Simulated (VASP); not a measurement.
# CdBr2 (R-3m) in VASP: a series of runs, part 2 of 2

VASP 6.6.1.

## 3. Single point, PBEsol (strain +0.030 along x and y, -0.015 along z)

INCAR

```
PREC = Accurate
ENCUT = 520
EDIFF = 1E-6
ISMEAR = 0
SIGMA = 0.05
LREAL = F
LASPH = T
NELM = 80
ALGO = Normal
ISIF = 2
LWAVE = F
LCHARG = F
GGA = PS
NBANDS = 20
```

KPOINTS

```
Automatic mesh
0
Gamma
  6 6 6
```

POSCAR

```
CdBr2
1.0
    2.0342499231      1.1744747407      6.1299800500
   -2.0342499231      1.1744747407      6.1299800500
    0.0000000000     -2.3489494814      6.1299800500
Cd Br
1 2
Direct
    0.0000000000      0.0000000000      0.0000000000
    0.2500000000      0.2500000000      0.2500000000
    0.7500000000      0.7500000000      0.7500000000
```

Potentials or basis: VASP PAW PBE potentials, release 64 (Cd, Br).

Launch:

```bash
cat potpaw_PBE.64/Cd/POTCAR potpaw_PBE.64/Br/POTCAR > POTCAR
mpirun -np 1 vasp_std > vasp.out
```

OUTCAR:

```text
PREC = Accurate
   ENCUT = 520
   EDIFF = 1E-6
   ISMEAR = 0
   LREAL = F
   LASPH = T
   NELM = 80
   ISIF = 2
   GGA = PS

 ion  position               nearest neighbor table
   1  0.000  0.000  0.000-   3 2.80   2 2.80   3 2.80   3 2.80   2 2.80   2 2.80
   2  0.250  0.250  0.250-   1 2.80   1 2.80   1 2.80
   3  0.750  0.750  0.750-   1 2.80   1 2.80   1 2.80

  LATTYP: Found a trigonal (rhomboedric) cell.
 ALAT       =     6.5646187307
 COS(alpha) =     0.8079476627

  Lattice vectors:

 A1 = (   2.0342499231,   1.1744747407,   6.1299800500)
 A2 = (  -2.0342499231,   1.1744747407,   6.1299800500)
 A3 = (   0.0000000000,  -2.3489494814,   6.1299800500)

Analysis of symmetry for initial positions (statically):
=====================================================================
 Subroutine PRICEL returns:
 Original cell was already a primitive cell.

 Routine SETGRP: Setting up the symmetry group for a
 trigonal (rhombohedral) supercell.

[... 165 lines left out ...]
  free energy    TOTEN  =        -7.42415090 eV

  energy without entropy =       -7.42415090  energy(sigma->0) =       -7.42415090

 E-fermi :  -0.0331     XC(G=0):  -8.8568

 val. band max:       -0.3041629932   @ k =  -0.1667   0.1667   0.0000
 cond. band min:       2.1555426957   @ k =   0.0000   0.0000   0.0000
 fundamental gap:      2.4597056888
 Fermi energy:        -0.0331475607

 k-point     1 :       0.0000    0.0000    0.0000
  band No.  band energies     occupation
      1     -14.1539      2.00000
      2     -13.5093      2.00000
      3      -7.3198      2.00000
      4      -7.3198      2.00000
      5      -7.1842      2.00000
      6      -7.0242      2.00000
[... 541 lines left out ...]
     19       9.4901      0.00000
     20      10.9491      0.00000

 [... further k-points ...]

------------------------ aborting loop because EDIFF is reached ----------------------------------------

  FORCE on cell =-STRESS in cart. coord.  units (eV):
  Direction    XX          YY          ZZ          XY          YZ          ZX
  --------------------------------------------------------------------------------------
  -------------------------------------------------------------------------------------
  Total       -0.8581128     -0.8581128     -0.1520723      0.0000000      0.0000000      0.0000000
  in kB      -15.6457607    -15.6457607     -2.7726970      0.0000000      0.0000000      0.0000000
  external PRESSURE =     -11.3547395 kB  Pullay stress =       0.0000000 kB

 VOLUME and BASIS-vectors are now :
 -----------------------------------------------------------------------------
  energy-cutoff  :      520.00
  volume of cell :       87.87
      direct lattice vectors                 reciprocal lattice vectors
     2.034249923  1.174474741  6.129980050     0.245790841  0.141907408  0.054377556
    -2.034249923  1.174474741  6.129980050    -0.245790841  0.141907408  0.054377556
     0.000000000 -2.348949481  6.129980050     0.000000000 -0.283814817  0.054377556

 POSITION                                       TOTAL-FORCE (eV/Angst)
 -----------------------------------------------------------------------------------
      0.00000      0.00000      0.00000        -0.000000     -0.000000      0.000000
      0.00000      0.00000      4.59749         0.000000     -0.000000      0.169201
      0.00000      0.00000     13.79246         0.000000      0.000000     -0.169201
 -----------------------------------------------------------------------------------
    total drift:                               -0.000000     -0.000000     -0.000000

  FREE ENERGIE OF THE ION-ELECTRON SYSTEM (eV)
  ---------------------------------------------------
  free  energy   TOTEN  =        -7.4241508965 eV

  energy  without entropy=       -7.4241508965  energy(sigma->0) =       -7.42415090
```

stdout:

```text
POSCAR found type information on POSCAR CdBr
 POSCAR found :  2 types and       3 ions
 scaLAPACK will be used
 -----------------------------------------------------------------------------
|                                                                             |
|                                                                             |
|     You enforced a specific xc type in the INCAR file but a different       |
|     I HOPE YOU KNOW WHAT YOU ARE DOING!                                     |
|                                                                             |
 -----------------------------------------------------------------------------

 LDA part: xc-table for (Slater+PW92), standard interpolation
 POSCAR, INCAR and KPOINTS ok, starting setup
 FFT: planning ... GRIDC
 FFT: planning ... GRID_SOFT
 FFT: planning ... GRID
 WAVECAR not read
 entering main loop
```

Wall time 89 s (1 thread of AMD EPYC 7R13 (Zen 3), shared host); peak memory 0.32 GiB.

Results:

```
Free energy            : -7.4242 eV
Pressure               : -1.1 GPa
Largest force          : 0.169 eV/Å
Band gap on the k mesh : 2.46 eV (least direct gap 2.56 eV)
```

Forces on the atoms (eV/Å):
```
Cd   0.000  0.000  0.000
Br   0.000  0.000  0.169
Br   0.000  0.000 -0.169
```

Stress tensor (GPa, compression positive):
```
-1.56  0.00  0.00
 0.00 -1.56  0.00
 0.00  0.00 -0.28
```

Caveat: the cell differs from its parent crystal (strain +0.030 along x and y, -0.015 along z); the PAW data sets were made with another functional, which shifts forces and pressure a little. A k mesh can miss the band edges.

## 4. Single point, PBEsol (strain +0.015 along x and y, +0.015 along z)

INCAR

```
SYSTEM = CdBr2
ALGO = Normal ; EDIFF = 1E-6
ENCUT = 520 ; GGA = PS
ISIF = 2 ; ISMEAR = 0
LASPH = .True. ; LCHARG = .False.
LREAL = .False. ; LWAVE = .False.
NBANDS = 20 ; NELM = 100
PREC = Accurate ; SIGMA = 0.05
```

KPOINTS

```
k-points
0
Gamma
  6 6 6
  0 0 0
```

POSCAR

```
CdBr2
1.0
    2.0046249242      1.1573707396      6.3166799500
   -2.0046249242      1.1573707396      6.3166799500
    0.0000000000     -2.3147414792      6.3166799500
Cd Br
1 2
Direct
    0.0000000000      0.0000000000      0.0000000000
    0.2500000000      0.2500000000      0.2500000000
    0.7500000000      0.7500000000      0.7500000000
```

Launch:

```bash
cat potpaw_PBE.64/Cd/POTCAR potpaw_PBE.64/Br/POTCAR > POTCAR
mpirun -np 1 vasp_std > vasp.out
```

Run time: 94 s. Hardware: 1 thread of AMD EPYC 7R13 (Zen 3), shared host; peak memory 0.33 GiB.

The run converged. Its results:

- Free energy: -7.4359 eV
- Pressure: -1.1 GPa
- Largest force: 0.242 eV/Å
- Band gap on the k mesh: 2.59 eV (least direct gap 2.78 eV)

Forces on the atoms (eV/Å):
```
Cd   0.000  0.000  0.000
Br   0.000  0.000  0.242
Br   0.000  0.000 -0.242
```

Stress tensor (GPa, compression positive):
```
-1.11  0.00  0.00
 0.00 -1.11  0.00
 0.00  0.00 -0.93
```

Levels at points of the mesh, in eV from the valence-band top:
| k point | band 10 | band 11 | band 12 | band 13 | band 14 | band 15 | band 16 | band 17 |
| --- | --- | --- | --- | --- | --- | --- | --- | --- |
| (0.00, 0.00, 0.00) | -0.45 | -0.19 | -0.19 | -0.19 | 2.59 | 5.17 | 7.84 | 7.84 |
| (0.50, 0.00, 0.00) | -1.65 | -1.32 | -0.81 | -0.40 | 3.90 | 6.29 | 7.94 | 8.52 |
| (0.50, 0.50, 0.00) | -1.52 | -1.27 | -0.11 | -0.04 | 3.25 | 5.48 | 7.55 | 8.16 |
| (0.50, 0.50, 0.50) | -0.59 | -0.59 | -0.06 | -0.06 | 3.88 | 5.16 | 8.08 | 8.08 |

Caveat: the cell differs from its parent crystal (strain +0.015 along x and y, +0.015 along z); the PAW data sets were made with another functional, which shifts forces and pressure a little. A k mesh can miss the band edges.

## 5. Single point, PBEsol (strain +0.030 along x and y, +0.000 along z)

INCAR

```
SYSTEM = CdBr2
ALGO     = Normal         ! electronic algorithm
EDIFF    = 1E-6           ! SCF threshold, eV
ENCUT    = 520            ! plane-wave cutoff, eV
GGA      = PS             ! functional
ISIF     = 2              ! what is computed and relaxed
ISMEAR   = 0              ! smearing method
LASPH    = .TRUE.         ! aspherical terms in the spheres
LCHARG   = .FALSE.        ! write CHGCAR
LREAL    = .FALSE.        ! projectors in reciprocal space
LWAVE    = .FALSE.        ! write WAVECAR
NBANDS   = 20             ! bands
NELM     = 80             ! most SCF steps
PREC     = Accurate       ! precision mode
SIGMA    = 0.05           ! smearing width, eV
```

KPOINTS

```
k-points
0
G
  6 6 6
  0 0 0
```

POSCAR

```
CdBr2
1.0
    2.0342499231      1.1744747407      6.2233300000
   -2.0342499231      1.1744747407      6.2233300000
    0.0000000000     -2.3489494814      6.2233300000
Cd Br
1 2
Direct
    0.0000000000      0.0000000000      0.0000000000
    0.2500000000      0.2500000000      0.2500000000
    0.7500000000      0.7500000000      0.7500000000
```

Launch:

```bash
cat potpaw_PBE.64/Cd/POTCAR potpaw_PBE.64/Br/POTCAR > POTCAR
mpirun -np 1 vasp_std > vasp.out
```

Run time: 97 s. Hardware: 1 thread of AMD EPYC 7R13 (Zen 3), shared host; peak memory 0.32 GiB.

It converged, with:

* Free energy: -7.4187 eV
* Pressure: -1.7 GPa
* Largest force: 0.272 eV/Å
* Band gap on the k mesh: 2.46 eV (least direct gap 2.58 eV)

Forces on the atoms (eV/Å):
```
Cd   0.000  0.000  0.000
Br   0.000  0.000  0.272
Br   0.000  0.000 -0.272
```

Stress tensor (GPa, compression positive):
```
-1.98  0.00  0.00
 0.00 -1.98  0.00
 0.00  0.00 -1.02
```

Levels at points of the mesh, in eV from the valence-band top:
| k point | band 9 | band 10 | band 11 | band 12 | band 13 | band 14 | band 15 | band 16 | band 17 | band 18 |
| --- | --- | --- | --- | --- | --- | --- | --- | --- | --- | --- |
| (0.00, 0.00, 0.00) | -0.51 | -0.51 | -0.28 | -0.28 | -0.12 | 2.46 | 5.06 | 7.64 | 7.64 | 9.75 |
| (0.50, 0.00, 0.00) | -2.64 | -1.61 | -1.37 | -0.83 | -0.45 | 3.83 | 6.26 | 8.05 | 8.60 | 8.75 |
| (0.50, 0.50, 0.00) | -2.96 | -1.59 | -1.18 | -0.15 | -0.03 | 3.20 | 5.47 | 7.56 | 8.08 | 8.60 |
| (0.50, 0.50, 0.50) | -1.39 | -0.66 | -0.66 | -0.14 | -0.14 | 3.76 | 5.08 | 7.90 | 7.90 | 9.63 |

Caveat: the cell differs from its parent crystal (strain +0.030 along x and y, +0.000 along z); the PAW data sets were made with another functional, which shifts forces and pressure a little. A k mesh can miss the band edges.

## 6. Overview

| cell | gap on the mesh (eV) | pressure (GPa) | largest force (eV/Å) |
| --- | --- | --- | --- |
| a = 6.640 Å, angles 35.1°, 3 atoms | 2.59 | -0.5 | 0.13 |
| a = 6.565 Å, angles 36.1°, 3 atoms | 2.46 | -1.1 | 0.17 |
| a = 6.727 Å, angles 34.7°, 3 atoms | 2.59 | -1.1 | 0.24 |
| a = 6.652 Å, angles 35.6°, 3 atoms | 2.46 | -1.7 | 0.27 |

Alike in all rows: task single point; level PBEsol; potentials or basis VASP PAW PBE potentials, release 64 (Cd, Br); no spin polarisation; k mesh 6 × 6 × 6; cutoff (eV) 520; smearing gaussian 0.05 eV.

Caveats: the PAW data sets were made with another functional, which shifts forces and pressure a little.

Absolute energies hang on the potentials; compare differences alone.
